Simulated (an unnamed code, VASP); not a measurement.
# Te2Au (Calaverite) in two plane-wave programs

Wanted: the spread between two codes on one cell, functional and k mesh.

Main program and level: unnamed code; plane waves, with VASP 6.6.1 beside it; relaxation of cell and atoms at PBE.

### Step 1. Set-up

It takes space group C2/m (No. 12, monoclinic). The conventional cell has a = 7.189 Å, b = 4.407 Å, c = 5.069 Å, α = 90.00°, β = 90.04°, γ = 90.00°. Nearest to Te lie 3 Au at 2.67 to 2.97 Å. Nearest to Au lie 6 Te at 2.67 to 2.97 Å. Farther neighbours and most contacts between anions are not listed.

Coordinates:

```xyz
3
Lattice="3.5945 -2.2035 0.0000 3.5945 2.2035 0.0000 -0.0035 0.0000 5.0690" Properties=species:S:1:pos:R:3 pbc="T T T"
Te    2.2391    0.0000    1.4589
Te    4.9464    0.0000    3.6101
Au    0.0000    0.0000    0.0000
```

### Step 2. VASP: relaxation of cell and atoms, PBE

The relaxed volume is the usual yardstick between codes: its relative difference is about their pressure difference at one cell divided by the bulk modulus.

Lines of VASP's logs that name or quote its potential files are left out.

File INCAR:

```
SYSTEM = Te2Au
PREC = Accurate
ENCUT = 520
EDIFF = 1E-06
NELM = 100
ISMEAR = -1
SIGMA = 0.05
LREAL = .FALSE.
ALGO = Normal
GGA = PE
NBANDS = 17
LORBIT = 11
LWAVE = .FALSE.
LCHARG = .FALSE.
KPAR = 2
IBRION = 2
NSW = 60
ISIF = 3
EDIFFG = -0.01
```

File POSCAR:

```
Te2Au
1.0
    3.5945000000     -2.2035000000      0.0000000000
    3.5945000000      2.2035000000      0.0000000000
   -0.0035388293      0.0000000000      5.0689987647
Te Au
2 1
Direct
    0.3116000000      0.3116000000      0.2878000000
    0.6884000000      0.6884000000      0.7122000000
    0.0000000000      0.0000000000      0.0000000000
```

File KPOINTS:

```
Automatic mesh
0
Gamma
7 7 5
0 0 0
```

PAW data sets: Te and Au (PBE family, release 64).

Launch:

```sh
mpirun -np 2 vasp_std
```

Numbers of over 12 decimals in the logs are rounded to 6 here.

What it wrote:

```text
[banner, memory and clock lines left out]
running    2 mpi-ranks, on    1 nodes
 distrk:  each k-point on    1 cores,    2 groups
 distr:  one band on    1 cores,    1 groups

 POSCAR found type information on POSCAR TeAu
 POSCAR found :  2 types and       3 ions
 LDA part: xc-table for (Slater+PW92), standard interpolation
 POSCAR, INCAR and KPOINTS ok, starting setup
 FFT: planning ... GRIDC
 FFT: planning ... GRID_SOFT
 FFT: planning ... GRID
 WAVECAR not read
 entering main loop
       N       E                     dE             d eps       ncg     rms          rms(c)
DAV:   1     0.110007304620E+03    0.11001E+03   -0.95553E+03  2464   0.112E+03
DAV:   2    -0.586870846255E+01   -0.11588E+03   -0.11305E+03  3149   0.205E+02
DAV:   3    -0.101806658739E+02   -0.43120E+01   -0.42822E+01  2768   0.407E+01
DAV:   4    -0.102392116003E+02   -0.58546E-01   -0.58523E-01  3454   0.508E+00
DAV:   5    -0.102401168682E+02   -0.90527E-03   -0.90525E-03  2974   0.503E-01    0.127E+01
DAV:   6    -0.975002181512E+01    0.49010E+00   -0.36094E+00  2523   0.184E+01    0.957E+00
DAV:   7    -0.969872532223E+01    0.51296E-01   -0.31732E-01  2516   0.580E+00    0.435E+00
DAV:   8    -0.969428241964E+01    0.44429E-02   -0.40766E-02  2685   0.125E+00    0.102E+00
DAV:   9    -0.969232017829E+01    0.19622E-02   -0.87594E-03  2766   0.959E-01    0.350E-01
DAV:  10    -0.969232649830E+01   -0.63200E-05   -0.76277E-04  2943   0.173E-01    0.944E-02
DAV:  11    -0.969231818976E+01    0.83085E-05   -0.66347E-05  2976   0.686E-02    0.324E-02
DAV:  12    -0.969231865349E+01   -0.46374E-06   -0.20055E-05  2907   0.393E-02    0.219E-02
DAV:  13    -0.969231832555E+01    0.32794E-06   -0.16201E-06  2054   0.100E-02
   1 F= -.96923183E+01 E0= -.96861865E+01  d E =-.969232E+01
[... from here on, the cycles between the ionic steps are left out ...]
   2 F= -.97116104E+01 E0= -.97048117E+01  d E =-.192921E-01
   3 F= -.97178320E+01 E0= -.97112051E+01  d E =-.255137E-01
  10 F= -.97432426E+01 E0= -.97390931E+01  d E =-.736675E-03
  11 F= -.97433855E+01 E0= -.97392487E+01  d E =-.879574E-03
  12 F= -.97438378E+01 E0= -.97397335E+01  d E =-.452298E-03
  13 F= -.97444217E+01 E0= -.97403677E+01  d E =-.103615E-02
  14 F= -.97441219E+01 E0= -.97400754E+01  d E =-.736373E-03
  15 F= -.97445431E+01 E0= -.97405082E+01  d E =-.115753E-02
  16 F= -.97448137E+01 E0= -.97407566E+01  d E =-.270641E-03
  17 F= -.97451407E+01 E0= -.97409771E+01  d E =-.597631E-03
  18 F= -.97453630E+01 E0= -.97412273E+01  d E =-.222317E-03
  19 F= -.97454060E+01 E0= -.97412862E+01  d E =-.265321E-03
 curvature:  -1.53 expect dE=-0.176E-03 dE for cont linesearch -0.521E-08
 trial: gam= 0.26065 g(F)=  0.870E-05 g(S)=  0.107E-03 ort = 0.184E-05 (trialstep = 0.868E+00)
 search vector abs. value=  0.184E-03
 bond charge predicted
       N       E                     dE             d eps       ncg     rms          rms(c)
DAV:   1    -0.974591092530E+01   -0.50500E-03   -0.11667E-02  2511   0.848E-01    0.148E-01
DAV:   2    -0.974550717928E+01    0.40375E-03   -0.15238E-03  2667   0.415E-01    0.632E-02
DAV:   3    -0.974546497364E+01    0.42206E-04   -0.87326E-05  2716   0.757E-02    0.370E-02
DAV:   4    -0.974544784170E+01    0.17132E-04   -0.36104E-05  2707   0.318E-02    0.169E-02
DAV:   5    -0.974544599094E+01    0.18508E-05   -0.50047E-06  2769   0.145E-02    0.185E-02
DAV:   6    -0.974544589378E+01    0.97168E-07   -0.54580E-07  1283   0.617E-03
  20 F= -.97454459E+01 E0= -.97413237E+01  d E =-.398913E-04
 trial-energy change:   -0.000040  1 .order   -0.000046   -0.000101    0.000008
 step:   0.7758(harm=  0.8051)  dis= 0.00093  next Energy=    -9.745446 (dE=-0.403E-04)
 reached required accuracy - stopping structural energy minimisation
```

OUTCAR, selected parts (step 2):

```text
ion  position               nearest neighbor table
   1  0.312  0.312  0.288-   3 2.67   3 2.97   3 2.97   2 3.20   2 3.20   2 3.46
   2  0.688  0.688  0.712-   3 2.67   3 2.97   3 2.97   1 3.20   1 3.20   1 3.46
   3  0.000  0.000  0.000-   1 2.67   2 2.67   2 2.97   2 2.97   1 2.97   1 2.97

  LATTYP: Found a base centered monoclinic cell.
 ALAT       =     7.1890000000
 B/A-ratio  =     0.6130198915
 C/A-ratio  =     0.7051050216
 COS(beta)  =    -0.0006981316

 Subroutine GETGRP returns: Found  4 space group operations
 (whereof  4 operations were pure point group operations)

The static configuration has the point symmetry C_2h.

 Found     72 irreducible k-points:

   k-points           NKPTS =     72   k-points in BZ     NKDIM =     72   number of bands    NBANDS=     17

   dimension x,y,z NGX =    32 NGY =   32 NGZ =   40
   dimension x,y,z NGXF=    64 NGYF=   64 NGZF=   80

   ENCUT  =  520.0 eV  38.22 Ry    6.18 a.u.   7.84  7.84  9.42*2*pi/ulx,y,z

   NELECT =      23.0000    total number of electrons

 k-points in reciprocal lattice and weights: Automatic mesh
   0.00000000  0.00000000  0.00000000       0.004
   0.14285714 -0.00000000  0.00000000       0.016
   0.28571429  0.00000000  0.00000000       0.016
   0.42857143 -0.00000000  0.00000000       0.016
   0.14285714  0.14285714  0.00000000       0.008
   0.28571429  0.14285714  0.00000000       0.016
   0.42857143  0.14285714  0.00000000       0.016
  -0.42857143  0.14285714 -0.00000000       0.016
  -0.28571429  0.14285714  0.00000000       0.016
[...]
-0.14285714 -0.28571429  0.40000000       0.016
  -0.14285714 -0.14285714  0.40000000       0.008

 average (electrostatic) potential at core
       1 -87.7127       2 -87.7127       3 -66.7442

 E-fermi :   7.3244

 k-point     1 :       0.0000    0.0000    0.0000
  band No.  band energies     occupation
    ...
      8       3.7514      2.00000
      9       6.5483      2.00000
     10       6.6994      1.99999
     11       7.2642      1.53840
     12       7.3130      1.11323
     13       8.3257      0.00000
     14      10.0456      0.00000
     15      10.6372      0.00000
     16      12.8472      0.00000
     17      13.6143      0.00000

 k-point     2 :       0.1429   -0.0000    0.0000
  band No.  band energies     occupation
    ...
      7       2.9138      2.00000
      8       3.6588      2.00000
      9       5.2046      2.00000
     10       5.8657      2.00000
     11       6.5430      2.00000
     12       8.0573      0.00000
     13       8.9499      0.00000
     14      10.8255      0.00000
     15      11.2011      0.00000
     16      12.5696      0.00000
    ...

 k-point     3 :       0.2857    0.0000    0.0000
  band No.  band energies     occupation
    ...
      7       2.9365      2.00000
      8       3.3558      2.00000
      9       4.3251      2.00000
     10       4.8952      2.00000
     11       5.4174      2.00000
     12       8.0651      0.00000
     13       8.7407      0.00000
     14      10.9883      0.00000
     15      11.8950      0.00000
     16      13.3264      0.00000
    ...

  Total       -0.0001078     -0.0009344     -0.0197904      0.0000000      0.0000000      0.0041390
  in kB       -0.0021534     -0.0186671     -0.3953587      0.0000000      0.0000000      0.0826866
  external PRESSURE =      -0.1387264 kB  Pullay stress =       0.0000000 kB

  energy-cutoff  :      520.00
  volume of cell :       80.20
      direct lattice vectors                 reciprocal lattice vectors
     3.667001897 -2.102509998 -0.018736455     0.136355155 -0.237810998  0.000779774
     3.667001897  2.102509998 -0.018736455     0.136355155  0.237810998  0.000779774
    -0.029744389  0.000000000  5.201250199     0.000982384  0.000000000  0.192267086

 POSITION                                       TOTAL-FORCE (eV/Angst)
 -----------------------------------------------------------------------------------
      2.34271      0.00000      1.49571         0.004999      0.000000      0.004856
      4.96155      0.00000      3.66807        -0.004999      0.000000     -0.004856
      0.00000     -0.00000      0.00000        -0.000000      0.000000      0.000000
 -----------------------------------------------------------------------------------
    total drift:                                0.000000     -0.000000      0.000000

  FREE ENERGIE OF THE ION-ELECTRON SYSTEM (eV)
  ---------------------------------------------------
  free  energy   TOTEN  =        -9.7454458938 eV

  energy  without entropy=       -9.7372014426  energy(sigma->0) =       -9.74132367

 reached required accuracy - stopping structural energy minimisation

 total charge
# of ion       s       p       d       tot
------------------------------------------
    1        1.418   1.800   0.053   3.271
    2        1.418   1.800   0.053   3.271
    3        0.600   0.364   8.684   9.648
--------------------------------------------------
tot          3.437   3.963   8.790  16.190

[... 3 further parts left out ...]
```

The run keeps the 4 symmetry operations of its start, so it cannot find a distortion of lower symmetry.

### Step 3. The unnamed code: relaxation of cell and atoms, PBE

The unnamed code runs on its default PAW (the set named soft_2) files.

The same cell, functional, mesh and smearing now go to the unnamed code, which takes its cutoff from its data sets.

File input.yaml:

```yaml
crystal:
  lattice:
    - [3.5945, -2.2035, 0.0]
    - [3.5945, 2.2035, 0.0]
    - [-0.0035388293, 0.0, 5.0689987647]
  atoms:
    - { symbol: Te, position: [0.3116, 0.3116, 0.2878] }
    - { symbol: Te, position: [0.6884, 0.6884, 0.7122] }
    - { symbol: Au, position: [0.0, 0.0, 0.0] }
hamiltonian:
  xc: pbe
  pseudopotentials: { kind: paw }
kpoints:
  mp_grid: { grid: [7, 7, 5] }
scf:
  occupations: { method: fermi_dirac, width: 0.05 }
relax:
  f_tol: 0.01
  max_steps: 60
  cell: { stress_tol: 0.05 }
output:
  forces: true
  stress: true
```

Launch:

```sh
dft run input.yaml --threads 4 --pin off --max-ram 9216MiB --backend cpu --events-out ev --progress --plain --runs-dir out
```

What it wrote:

```text
Engine: dft, aarch64-unknown-linux-gnu
Pseudopotentials: kind: paw
Pseudopotential: Te, paw, valence charge 16, recommended cutoff 420 eV (normal), Te.paw
Pseudopotential: Au, paw, valence charge 19, recommended cutoff 420 eV (normal), Au.paw
Functional definition: PBE
  parameter kappa = 0.804
  parameter beta = 0.066725
  exchange = pbe_x(kappa = kappa, mu = beta*pi^2/3)
  correlation = pbe_c(beta = beta)
Crystal: 3 atoms, lattice volume = 80.298 Å³
Basis set: ecut = 420 eV, 1551 PW (Γ), exchange–correlation on 60×60×72 points (8 copies of the dense FFT grid, shifted against one another)
Bands: 31, of which v1, the nominal top of the filled ones, is band 26 counted from 1 (25 counted from 0)
Symmetry: 4 space group operations
Space group: C2/m (ITA 12), of the structure as read, at distance tolerance 4.3e-5 Å
k-points: 72 of 245
Non-local potential: Te, projectors of the file, l = 0: 2, l = 1: 2, l = 2: 2, l = 3: 2
Non-local potential: Au, projectors of the file, l = 0: 3, l = 1: 2, l = 2: 2, l = 3: 1
PAW form: soft (Blöchl's): semilocal exchange-correlation on the pseudo side does not see the compensation charge
PAW one-centre angular grid: Te, 590 points (default); XC on 64 Gauss nodes
PAW one-centre angular grid: Au, 590 points (default); XC on 64 Gauss nodes
Initial density: superposition of atomic densities (neutral atoms: chi_scale 0, normalization atom), corrected by the library's trained network
Initial wavefunctions: pseudopotential atomic-orbital guess
Functional: x = pbe(κ = 0.804, μ = 0.219515), c = pbe(β = 0.066725)
SCF iter   1: F=—  HF=-27109.416866 eV  |F-HF|=—  |Δ(HF+E_count)|=         —  Δρ=1.72e-3  dr2=1.88e-3  ethr=1.77e-3  ⟨swp⟩=7.1  Hψ=9881  notcnv=0
preconditioner: auto → LDOS  [metal: Δε(μ)=0.015 eV  Ē_g=9.283 eV  σ=0.050 eV  W_gap=0.07  n_scr=22 (ndim 8)  ℏωp=19.9 eV  f_vac=0.014  D(μ)=1.45/eV (n_scr^D=8)  β→1.0]
SCF iter   2: F=—  HF=-27109.417452 eV  |F-HF|=—  |Δ(HF+E_count)|=   5.87e-4  Δρ=7.42e-4  dr2=5.29e-4  ethr=3.68e-6  ⟨swp⟩=2.8  Hψ=5067  notcnv=0  defer=8
SCF iter   3: F=—  HF=-27109.417314 eV  |F-HF|=—  |Δ(HF+E_count)|=   1.38e-4  Δρ=2.51e-4  dr2=5.49e-5  ethr=1.04e-6  ⟨swp⟩=2.0  Hψ=3772  notcnv=0  defer=8
SCF iter   4: F=—  HF=-27109.417314 eV  |F-HF|=—  |Δ(HF+E_count)|=   4.73e-8  Δρ=6.55e-5  dr2=3.13e-6  ethr=1.08e-7  ⟨swp⟩=2.0  Hψ=3772  notcnv=0  defer=8
SCF iter   5: F=—  HF=-27109.417315 eV  |F-HF|=—  |Δ(HF+E_count)|=   1.56e-6  Δρ=1.94e-5  dr2=2.31e-7  ethr=6.14e-9  ⟨swp⟩=2.0  Hψ=3792  notcnv=0  defer=8
SCF iter   6: F=-27109.417315 eV  HF=-27109.417315 eV  |F-HF|=1.54e-8  |Δ(HF+E_count)|=   1.15e-7  Δρ=6.43e-6  dr2=3.91e-8  ethr=1.96e-10  ⟨swp⟩=5.0  Hψ=7752  notcnv=0
SCF 1 converged in 6 iterations: F = -27109.417315 eV  dr2 = 3.91e-8
  greatest PAW one-centre occupation: 1.000 electrons in one spin orbital (limit 2), on the Au atom at site 2 (counted from 0), in its partial waves of l = 0
relax step   1: F+E_penalty+E_count = -27109.41731530 eV  Δ(F+E_penalty+E_count) = +0.000e0 eV  max|allowed force component| = 2.239e-1 eV/Å  Δτ_max = 0.0000 Å  P = +1.540 GPa  Ω = 80.298 Å³  (6 SCF iters, dr2 threshold 1.00e-7 eV, accepted)
[... from here on, the SCF cycles and remarks between the steps are left out ...]
relax step   2: F+E_penalty+E_count = -27109.44645402 eV  Δ(F+E_penalty+E_count) = -2.914e-2 eV  max|allowed force component| = 1.358e-1 eV/Å  Δτ_max = 0.0371 Å  P = -1.086 GPa  Ω = 82.978 Å³  energy of the carried Pulay correction = -5.850e-4 eV  (6 SCF iters, dr2 threshold 3.00e-7 eV, accepted)
relax step   3: F+E_penalty+E_count = -27109.45954600 eV  Δ(F+E_penalty+E_count) = -1.309e-2 eV  max|allowed force component| = 6.528e-2 eV/Å  Δτ_max = 0.0236 Å  P = -0.403 GPa  Ω = 81.796 Å³  energy of the carried Pulay correction = -3.294e-4 eV  (5 SCF iters, dr2 threshold 3.00e-7 eV, accepted)
relax step   4: F+E_penalty+E_count = -27109.46609744 eV  Δ(F+E_penalty+E_count) = -6.551e-3 eV  max|allowed force component| = 4.459e-2 eV/Å  Δτ_max = 0.0442 Å  P = +0.234 GPa  Ω = 80.395 Å³  energy of the carried Pulay correction = -2.149e-5 eV  (5 SCF iters, dr2 threshold 3.00e-7 eV, accepted)
relax step   5: F+E_penalty+E_count = -27109.46831420 eV  Δ(F+E_penalty+E_count) = -2.217e-3 eV  max|allowed force component| = 5.397e-2 eV/Å  Δτ_max = 0.0072 Å  P = +0.113 GPa  Ω = 80.593 Å³  energy of the carried Pulay correction = -6.529e-5 eV  (4 SCF iters, dr2 threshold 3.00e-7 eV, accepted)
relax step   6: F+E_penalty+E_count = -27109.46390765 eV  Δ(F+E_penalty+E_count) = +4.407e-3 eV  max|allowed force component| = 9.222e-2 eV/Å  Δτ_max = 0.0897 Å  P = -0.210 GPa  Ω = 80.142 Å³  energy of the carried Pulay correction = +3.453e-5 eV  (6 SCF iters, dr2 threshold 3.00e-7 eV, rejected (line search))
relax step   7: F+E_penalty+E_count = -27109.47008278 eV  Δ(F+E_penalty+E_count) = -1.769e-3 eV  max|allowed force component| = 2.344e-2 eV/Å  Δτ_max = 0.0437 Å  P = -0.292 GPa  Ω = 80.579 Å³  energy of the carried Pulay correction = -6.226e-5 eV  (9 SCF iters, accepted)
relax step   8: F+E_penalty+E_count = -27109.47059155 eV  Δ(F+E_penalty+E_count) = -5.088e-4 eV  max|allowed force component| = 1.006e-2 eV/Å  Δτ_max = 0.0061 Å  P = +0.073 GPa  Ω = 80.205 Å³  energy of the carried Pulay correction = +2.060e-5 eV  (4 SCF iters, dr2 threshold 3.00e-7 eV, accepted)
relax step   9: F+E_penalty+E_count = -27109.47062146 eV  Δ(F+E_penalty+E_count) = -2.991e-5 eV  max|allowed force component| = 1.093e-2 eV/Å  Δτ_max = 0.0053 Å  P = +0.003 GPa  Ω = 80.366 Å³  energy of the carried Pulay correction = -1.506e-5 eV  (5 SCF iters, dr2 threshold 5.31e-8 eV, accepted)
relax step  10: F+E_penalty+E_count = -27109.47064445 eV  Δ(F+E_penalty+E_count) = -2.299e-5 eV  max|allowed force component| = 5.186e-3 eV/Å  Δτ_max = 0.0023 Å  P = -0.014 GPa  Ω = 80.356 Å³  energy of the carried Pulay correction = -1.297e-5 eV  (4 SCF iters, dr2 threshold 7.46e-9 eV, accepted)
relax step  11: F+E_penalty+E_count = -27109.47069493 eV  Δ(F+E_penalty+E_count) = -5.048e-5 eV  max|allowed force component| = 5.135e-3 eV/Å  Δτ_max = 0.0000 Å  P = -0.017 GPa  Ω = 80.356 Å³  stress off target by 3.25e-2 GPa  SCF on the basis re-selected at this cell (its energy is not comparable with the rows above)  (6 SCF iters)
basis re-selected at this cell: Δ(F+E_penalty+E_count) = -5.048e-5 eV, ΔP = -0.003 GPa vs the last step (what re-selecting the basis moved, of the pressure what is left beyond the Pulay correction that the steps carried, after the strain that the cell walked since its last selection, with what the two solves' SCF thresholds leave and, on support functions, any second-order correction that the steps lacked; it is no m [...]
SCF converged after 6 iterations
Free energy (F): -27109.470695 eV
Harris-Foulkes:  -27109.470695 eV  (|F-HF|=1.46e-11)
Internal energy: -27109.462374 eV  (E = F + TS)
E sigma→0 (E₀):  -27109.466534 eV
Entropy (-TS):   -0.008321 eV (-2.774 meV/atom)
Fermi energy:    12.046568 eV
--- Per-component energies (eV) ---
  E_band       = -805.528354
  E_kinetic    = 964.140588
  E_local      = -4692.947736  (includes V_loc(G=0)·N_el)
  E_nonlocal   = -547.930179
  E_hartree    = 2537.362518
  E_xc         = -476.352361
  E_vxc        = -483.187553  (∫ρ·V_xc dr)
  E_paw        = -19030.508123  (= ΣΔE_a)
  E_vpaw       = -1120.329577  (= ΣTr[D̂ρ^β])
  E_aug_tail   = 0.001088  (compensation charges beyond the density's cutoff)
  E_ewald      = -5863.228170
  E_smearing   = -0.008321  (= −TS)
  E_closure    = 0.000000  (closes the sum)
  Σ components = -27109.470695   (vs F -27109.470695, Δ=0.00e0)
--- Forces (eV/Å), atoms counted from 1 ---
  atom   1  Te     0.00094512     0.00000000    -0.00513469
  atom   2  Te    -0.00094512     0.00000000     0.00513469
  atom   3  Au     0.00000000     0.00000000     0.00000000
  max |Σ_I F_I| component: 1.08e-19 eV/Å
--- Stress (GPa, compression-positive) ---
       -0.000969       0.000000       0.006902
        0.000000      -0.032526       0.000000
        0.006902       0.000000      -0.018247
  P = ⅓ Tr σ = -0.0172 GPa (-0.172 kbar)
--- Relaxed structure (10 steps of the walk, 9 accepted, 1 SCFs on fresh bases) ---
  F+E_penalty+E_count = -27109.47069493 eV   max|allowed force component| = 5.135e-3 eV/Å   (the final SCF, on the basis selected at the relaxed cell)
  cell:  # Å, volume = 80.3563 Å³
    - [3.668491, -2.105386, -0.018254]
    - [3.668491, 2.105386, -0.018254]
    - [-0.029353, 1.0275308528003418e-17, 5.202152]
  atoms:
    - { symbol: Te, position: [0.320642, 0.320642, 0.289969] }
    - { symbol: Te, position: [0.679358, 0.679358, 0.710031] }
    - { symbol: Au, position: [0, 0, 0] }
```

Wall time 20 s (4 threads of Arm Neoverse V2, shared host); peak memory 0.49 GiB.

### Step 4. Differences

Known differences besides the potentials themselves: both relaxations stop at a tolerance, which leaves soft axes loose, and VASP keeps its plane-wave basis; the data sets hold 51 valence electrons in the unnamed code (default PAW (the set named soft_2) files) and 23 in VASP; the cutoff is 420 eV in the unnamed code and 520 eV in VASP; VASP leaves aspherical gradient terms in its spheres out (LASPH is not set), the unnamed code keeps them; the unnamed code adds a Pulay correction to the stress that steers its cell, VASP none. Total energies have different zeros and are not compared.

Both answers:

| quantity | unnamed code | VASP | difference |
| --- | --- | --- | --- |
| volume (Å³) | 80.36 | 80.20 | +0.19 % |
| edge a after relaxation, in the typed setting (Å) | 4.230 | 4.227 | +0.07 % |
| edge c after relaxation, in the typed setting (Å) | 5.202 | 5.201 | +0.02 % |

The walks stopped with -0.02 GPa left in the unnamed code and -0.01 GPa in VASP; each walk ends within a tolerance, so the volume difference is uncertain by about these residues over the bulk modulus, most in soft cells.

### Step 5. What came out

```yaml
difference_in_volume_relaxation_of_cell_and_atoms_pbe: 0.19 %
```

What this shows: The difference in volume is 0.19 % (relaxation of cell and atoms, PBE), within the 1.2 % picked in this series as the mark of a large difference, as far as the stopping tolerances let one tell. Such differences can come from data sets, numerical settings and the points named under the comparisons, not from the functional's error against experiment.

[Lines on the potential files, build, host, timing and source positions are cut from VASP's logs without a mark.]

[Logs are printed without paths, hosts, clocks, repeated set-up lines and the standing remarks that a program may print on its own settings, such as how far it seeks lower states.]

[Hosts, paths, dates, database ids (printed as entryN), source tags and the programs' standing remarks are cut or masked in the printed files.]
